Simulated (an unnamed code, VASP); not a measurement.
**GeSe in two plane-wave programs**

One calculation is typed for both programs; each brings its own data sets. How far apart do they land? Of the first pair: The structure shown is the start of the unnamed-code relaxation below; VASP solves that cell, so the two are compared at the walk's first step.

Program: the unnamed code. Level of theory: plane waves, with VASP 6.6.1 beside it; PBE. Results are calculated unless marked as measured.

## (1) The starting structure

The cell holds 4 atoms: 2 Se and 2 Ge. Cell: a = 4.557 Å, b = 3.865 Å, c = 29.484 Å, α = 90.0°, β = 90.0°, γ = 90.0°. Vacuum lies along c. The height across the vacuum is the one that the program set for its solve, not the one typed.

## (2) the unnamed code: relaxation, PBE

The unnamed code runs on its default PAW (the set named soft_2) files.

The two programs are compared at the cell with which this relaxation starts, whose forces are those of its first step.

File input.yaml:

```yaml
crystal:
  lattice:
    - [4.55694, 0.0, 0.0]
    - [0.0, 3.86476, 0.0]
    - [0.0, 0.0, 18.6810398]
  atoms:
    - { symbol: Se, position: [0.13, 0.0, 0.44082604] }
    - { symbol: Se, position: [0.63, 0.5, 0.55917396] }
    - { symbol: Ge, position: [0.0, 0.0, 0.57606381] }
    - { symbol: Ge, position: [0.5, 0.5, 0.42393619] }
  periodic: [true, true, false]
kpoints:
  mp_grid: { grid: [6, 7, 1] }
scf:
  occupations: { method: fermi_dirac, width: 0.05 }
hamiltonian:
  xc: pbe
  pseudopotentials: { kind: paw }
output:
  forces: true
  stress: true
relax:
  f_tol: 0.02
  max_steps: 50
  cell: {}
```

Started as:

```console
> dft run input.yaml --threads 4 --pin off --max-ram 8192MiB --backend cpu --events-out ev --progress --plain --runs-dir out
```

Numbers of over 12 decimals in the logs are rounded to 6 here.

Log:

```text
Warning: crystal.periodic: the lattice vector that does not repeat stood 0.000° off the slab's normal, 18.681 Å along it as the deck builds it. The run solves the slab on a vector along the normal, 29.484 Å long, with every atom where it was (on the deck's vector they left 15.84 Å outside them, and the widest stretch free of ions among them is 2.21 Å). A fractional position that the run reports is one of the run's ce [...]
crystal.periodic: the lattice vector that does not repeat stood 0.000° off the slab's normal, 18.681 Å along it as the deck builds it. The run solves the slab on a vector along the normal, 29.484 Å long, with every atom where it was (on the deck's vector they left 15.84 Å outside them, and the widest stretch free of ions among them is 2.21 Å). A fractional position that the run reports is one of the run's cell, which [...]
Engine: dft, x86_64-unknown-linux-gnu
Pseudopotentials: kind: paw
Pseudopotential: Se, paw, valence charge 16, recommended cutoff 420 eV (normal), Se.paw
Pseudopotential: Ge, paw, valence charge 14, recommended cutoff 420 eV (normal), Ge.paw
Functional definition: PBE
  parameter kappa = 0.804
  parameter beta = 0.066725
  exchange = pbe_x(kappa = kappa, mu = beta*pi^2/3)
  correlation = pbe_c(beta = beta)
Crystal: 4 atoms, lattice volume = 519.253 Å³
Basis set: ecut = 420 eV, 10157 PW (Γ), exchange–correlation on 64×54×400 points (8 copies of the dense FFT grid, shifted against one another)
Bands: 36, of which v1, the nominal top of the filled ones, is band 30 counted from 1 (29 counted from 0)
Symmetry: 4 space group operations
Space group: Pmn21 (ITA 31), of the structure as read, at distance tolerance 8.0e-5 Å
k-points: 16 of 42 (time reversal used)
Non-local potential: Se, projectors of the file, l = 0: 2, l = 1: 2, l = 2: 3, l = 3: 1
Non-local potential: Ge, projectors of the file, l = 0: 2, l = 1: 2, l = 2: 3, l = 3: 1
PAW form: soft (Blöchl's): semilocal exchange-correlation on the pseudo side does not see the compensation charge
PAW one-centre angular grid: Se, 590 points (default); XC on 64 Gauss nodes
PAW one-centre angular grid: Ge, 590 points (default); XC on 64 Gauss nodes
Initial density: superposition of atomic densities (neutral atoms: chi_scale 0, normalization atom), corrected by the library's trained network
Initial wavefunctions: pseudopotential atomic-orbital guess
Functional: x = pbe(κ = 0.804, μ = 0.219515), c = pbe(β = 0.066725)
SCF iter   1: F=—  HF=-19528.858698 eV  |F-HF|=—  |Δ(HF+E_count)|=         —  Δρ=8.92e-4  dr2=5.95e-3  ethr=1.77e-3  ⟨swp⟩=9.8  Hψ=2819  notcnv=0
preconditioner: auto → Resta (q_TF=auto, 1.904 Å⁻¹)  ε∞=1.7  [insulator: Δε(μ)=1.286 eV  Ē_g=8.759 eV  σ=0.050 eV  W_gap=1.00  n_scr=60 (ndim 8)  ℏωp=7.3 eV  f_vac=0.775  D(μ)=0.00/eV (n_scr^D=0)  ε∞_Penn≈1.7  vacuum switching on, ρ_ref=5.6e-3 e/Å³]
[...]
preconditioner: auto → Resta (q_TF=auto, 1.917 Å⁻¹)  ε∞=1.7  [insulator: Δε(μ)=1.366 eV  Ē_g=8.864 eV  σ=0.050 eV  W_gap=1.00  n_scr=60 (ndim 8)  ℏωp=7.4 eV  f_vac=0.778  D(μ)=0.00/eV (n_scr^D=0)  ε∞_Penn≈1.7  vacuum switching on, ρ_ref=5.7e-3 e/Å³]
SCF iter   2: F=—  HF=-19528.933615 eV  |F-HF|=—  |Δ(HF+E_count)|=   1.12e-4  Δρ=3.50e-4  dr2=3.90e-4  ethr=2.56e-6  ⟨swp⟩=1.6  Hψ=600  notcnv=0
SCF iter   3: F=—  HF=-19528.933653 eV  |F-HF|=—  |Δ(HF+E_count)|=   3.78e-5  Δρ=6.00e-5  dr2=2.62e-5  ethr=6.49e-7  ⟨swp⟩=2.1  Hψ=737  notcnv=0
SCF iter   4: F=—  HF=-19528.933571 eV  |F-HF|=—  |Δ(HF+E_count)|=   8.22e-5  Δρ=2.16e-5  dr2=2.25e-6  ethr=4.36e-8  ⟨swp⟩=3.0  Hψ=1156  notcnv=0
SCF iter   5: F=-19528.933571 eV  HF=-19528.933571 eV  |F-HF|=4.98e-8  |Δ(HF+E_count)|=   3.88e-8  Δρ=6.00e-6  dr2=1.59e-7  ethr=3.05e-10  ⟨swp⟩=5.0  Hψ=3084  notcnv=0
SCF 7 converged in 5 iterations: F = -19528.933571 eV  dr2 = 1.59e-7
relax step   7: F+E_penalty+E_count = -19528.93357075 eV  Δ(F+E_penalty+E_count) = -6.862e-4 eV  max|allowed force component| = 3.139e-2 eV/Å  Δτ_max = 0.0284 Å  P = +0.099 N/m  Ω = 498.195 Å³  energy of the carried Pulay correction = +4.488e-4 eV  fix = [c, alpha, beta]  reactions: c +0.000 N/m  (5 SCF iters, dr2 threshold 1.83e-7 eV, accepted)
[...]
relax step   8: F+E_penalty+E_count = -19528.93445546 eV  Δ(F+E_penalty+E_count) = -8.847e-4 eV  max|allowed force component| = 1.425e-3 eV/Å  Δτ_max = 0.0199 Å  P = -0.065 N/m  Ω = 502.795 Å³  energy of the carried Pulay correction = +3.492e-4 eV  fix = [c, alpha, beta]  reactions: c +0.000 N/m  (5 SCF iters, dr2 threshold 6.16e-8 eV, accepted)
[...]
relax step   9: F+E_penalty+E_count = -19528.93458345 eV  Δ(F+E_penalty+E_count) = -1.280e-4 eV  max|allowed force component| = 5.042e-3 eV/Å  Δτ_max = 0.0028 Å  P = +0.003 N/m  Ω = 501.378 Å³  energy of the carried Pulay correction = +3.798e-4 eV  fix = [c, alpha, beta]  reactions: c +0.000 N/m  (5 SCF iters, dr2 threshold 1.17e-8 eV, accepted)
[...]
relax step  10: F+E_penalty+E_count = -19528.93418619 eV  Δ(F+E_penalty+E_count) = +3.973e-4 eV  max|allowed force component| = 4.991e-3 eV/Å  Δτ_max = 0.0000 Å  P = +0.003 N/m  Ω = 501.378 Å³  fix = [c, alpha, beta]  reactions: c +0.000 N/m  stress off target by 7.72e-3 N/m on what of the cell is left free  SCF on the basis re-selected at this cell (its energy is not comparable with the rows above)  (7 SCF iters)
basis re-selected at this cell: Δ(F+E_penalty+E_count) = +3.973e-4 eV, ΔP = +0.001 N/m vs the last step (what re-selecting the basis moved, of the pressure what is left beyond the Pulay correction that the steps carried, after the strain that the cell walked since its last selection, with what the two solves' SCF thresholds leave and, on support functions, any second-order correction that the steps lacked; it is no measure of the basis error at this ecutwfc). The dense FFT grid was sized anew with the basis: this SCF ran on 30×27×200 points, the steps before it on 32×27×200, so part of this shift can come from that change (see relax.cell in the input reference). [rest of the remark cut]
SCF converged after 7 iterations
Free energy (F): -19528.934186 eV
Harris-Foulkes:  -19528.934186 eV  (|F-HF|=1.80e-8)
Internal energy: -19528.934186 eV  (E = F + TS)
E sigma→0 (E₀):  -19528.934186 eV
Entropy (-TS):   -0.000000 eV (-0.000 meV/atom)
Fermi energy:    -4.040397 eV
--- Per-component energies (eV) ---
  E_band       = -1825.957363
  E_kinetic    = 453.645003
  E_local      = -121243.881049  (includes V_loc(G=0)·N_el)
  E_nonlocal   = -363.465052
  E_hartree    = 59909.706749
  E_xc         = -357.891969
  E_vxc        = -322.710313  (∫ρ·V_xc dr)
  E_paw        = -7851.980569  (= ΣΔE_a)
  E_vpaw       = -168.958642  (= ΣTr[D̂ρ^β])
  E_aug_tail   = -0.000605  (compensation charges beyond the density's cutoff)
  E_ewald      = 49924.933308
  E_smearing   = -0.000000  (= −TS)
  E_closure    = 0.000000  (closes the sum)
  Σ components = -19528.934186   (vs F -19528.934186, Δ=0.00e0)
--- Forces (eV/Å), atoms counted from 1 ---
  atom   1  Se    -0.00078825     0.00000000     0.00204232
  atom   2  Se    -0.00078825     0.00000000    -0.00204232
  atom   3  Ge     0.00078830     0.00000000    -0.00499128
  atom   4  Ge     0.00078830     0.00000000     0.00499128
  max |Σ_I F_I| component: 9.19e-8 eV/Å
--- 2D stress c σ (N/m, compression-positive) ---
        0.007715       0.000000       0.000000
        0.000000      -0.001571       0.000000
        0.000000       0.000000       0.000000
  P = ½ c Tr σ = 0.0031 N/m
--- Relaxed structure (9 steps of the walk, 9 accepted, 1 SCFs on fresh bases) ---
  F+E_penalty+E_count = -19528.93418619 eV   max|allowed force component| = 4.991e-3 eV/Å   (the final SCF, on the basis selected at the relaxed cell)
  cell:  # Å, volume = 501.3777 Å³
    - [4.279998, 0.0, 0.0]
    - [0.0, 3.973177, 0.0]
    - [0.0, 0.0, 29.483804]
  atoms:
    - { symbol: Se, position: [0.108435, 0, 0.272683] }
    - { symbol: Se, position: [0.608435, 0.5, 0.360921] }
    - { symbol: Ge, position: [0.021565, 0, 0.357899] }
    - { symbol: Ge, position: [0.521565, 0.5, 0.275704] }
```

Run time: 48 s. Hardware: 4 threads of Intel Xeon Platinum 8488C (Sapphire Rapids), shared host; peak memory 1 GiB.

## (3) VASP: single point, PBE, start cell, pair 1

The same cell, functional, mesh and smearing now go to VASP, with its own data sets.

Lines of VASP's logs that name or quote its potential files are left out.

File INCAR:

```
SYSTEM = GeSe
PREC = Accurate
ENCUT = 410
EDIFF = 1E-06
NELM = 120
ISMEAR = -1
SIGMA = 0.05
LREAL = .FALSE.
ALGO = Normal
GGA = PE
NBANDS = 26
LORBIT = 11
LWAVE = .FALSE.
LCHARG = .FALSE.
ISIF = 2
LDIPOL = .TRUE.
IDIPOL = 3
DIPOL = 0.5 0.5 0.317
LVHAR = .TRUE.
LASPH = .TRUE.
GGA_COMPAT = .FALSE.
EFERMI = MIDGAP
NELMDL = -8
KPAR = 2
```

File POSCAR:

```
GeSe
1.0
    4.5569400000      0.0000000000      0.0000000000
    0.0000000000      3.8647600000      0.0000000000
    0.0000000000      0.0000000000     29.4838040000
Se Ge
2 2
Direct
    0.1299999561      0.0000000000      0.2793089046
    0.6299999561      0.5000000000      0.3542945476
    0.0000000000      0.0000000000      0.3649960161
    0.5000000000      0.5000000000      0.2686074361
```

File KPOINTS:

```
Automatic mesh
0
Gamma
6 7 1
0 0 0
```

Potentials, in the order of the species: Se and Ge_d (PBE family, release 64).

Started as:

```console
> mpirun -np 2 vasp_std
```

Log:

```text
[banner, memory and clock lines left out]
running    2 mpi-ranks, on    1 nodes
 distrk:  each k-point on    1 cores,    2 groups
 distr:  one band on    1 cores,    1 groups

 POSCAR found type information on POSCAR SeGe
 POSCAR found :  2 types and       4 ions
 LDA part: xc-table for (Slater+PW92), standard interpolation
 POSCAR, INCAR and KPOINTS ok, starting setup
 FFT: planning ... GRIDC
 FFT: planning ... GRID_SOFT
 FFT: planning ... GRID
 WAVECAR not read
 entering main loop
       N       E                     dE             d eps       ncg     rms          rms(c)
DAV:   1     0.262057373200E+03    0.26206E+03   -0.16149E+04   968   0.125E+03
DAV:   2     0.219036738304E+02   -0.24015E+03   -0.23574E+03  1128   0.258E+02
DAV:   3    -0.156704103269E+02   -0.37574E+02   -0.37465E+02  1224   0.120E+02
DAV:   4    -0.169998305313E+02   -0.13294E+01   -0.13245E+01  1026   0.283E+01
DAV:   5    -0.170525864582E+02   -0.52756E-01   -0.52710E-01  1270   0.557E+00
DAV:   6    -0.170532694041E+02   -0.68295E-03   -0.68287E-03  1212   0.552E-01
DAV:   7    -0.170532922363E+02   -0.22832E-04   -0.22832E-04  1282   0.904E-02
DAV:   8    -0.170532927592E+02   -0.52297E-06   -0.52297E-06  1032   0.134E-02    0.461E+00
DAV:   9    -0.167917157044E+02    0.26158E+00   -0.73376E-01  1128   0.430E+00    0.288E+00
DAV:  10    -0.167706507003E+02    0.21065E-01   -0.17461E-01  1050   0.193E+00    0.830E-01
DAV:  11    -0.167635717945E+02    0.70789E-02   -0.24765E-02  1050   0.109E+00    0.157E-01
DAV:  12    -0.167616225791E+02    0.19492E-02   -0.41056E-03  1018   0.547E-01    0.726E-02
DAV:  13    -0.167608076224E+02    0.81496E-03   -0.77091E-04  1136   0.134E-01    0.403E-02
DAV:  14    -0.167603878012E+02    0.41982E-03   -0.66704E-04  1046   0.848E-02    0.238E-02
[...]
DAV:  18    -0.167613181410E+02   -0.10937E-03   -0.49090E-06   872   0.126E-02    0.222E-03
DAV:  19    -0.167614002975E+02   -0.82156E-04   -0.38685E-06   840   0.603E-03    0.123E-03
DAV:  20    -0.167614380997E+02   -0.37802E-04   -0.15382E-06   804   0.431E-03    0.865E-04
DAV:  21    -0.167614700157E+02   -0.31916E-04   -0.13645E-06   738   0.336E-03    0.378E-04
DAV:  22    -0.167614835720E+02   -0.13556E-04   -0.60769E-07   758   0.203E-03    0.377E-04
DAV:  23    -0.167614900520E+02   -0.64800E-05   -0.17447E-07   740   0.147E-03    0.158E-04
DAV:  24    -0.167614915112E+02   -0.14592E-05   -0.28048E-08   740   0.726E-04    0.100E-04
DAV:  25    -0.167614924922E+02   -0.98101E-06   -0.11976E-08   640   0.561E-04
   1 F= -.16761492E+02 E0= -.16761492E+02  d E =-.268222E-06
```

[end of part 1 of 2]

[Lines on the potential files, build, host, timing and source positions are cut from VASP's logs without a mark.]

[Logs are printed without paths, hosts, clocks, repeated set-up lines and the standing remarks that a program may print on its own settings, such as how far it seeks lower states.]

[Hosts, paths, dates, database ids (printed as entryN), source tags and the programs' standing remarks are cut or masked in the printed files.]

[VASP runs that did not converge can be left out without a line of their own.]
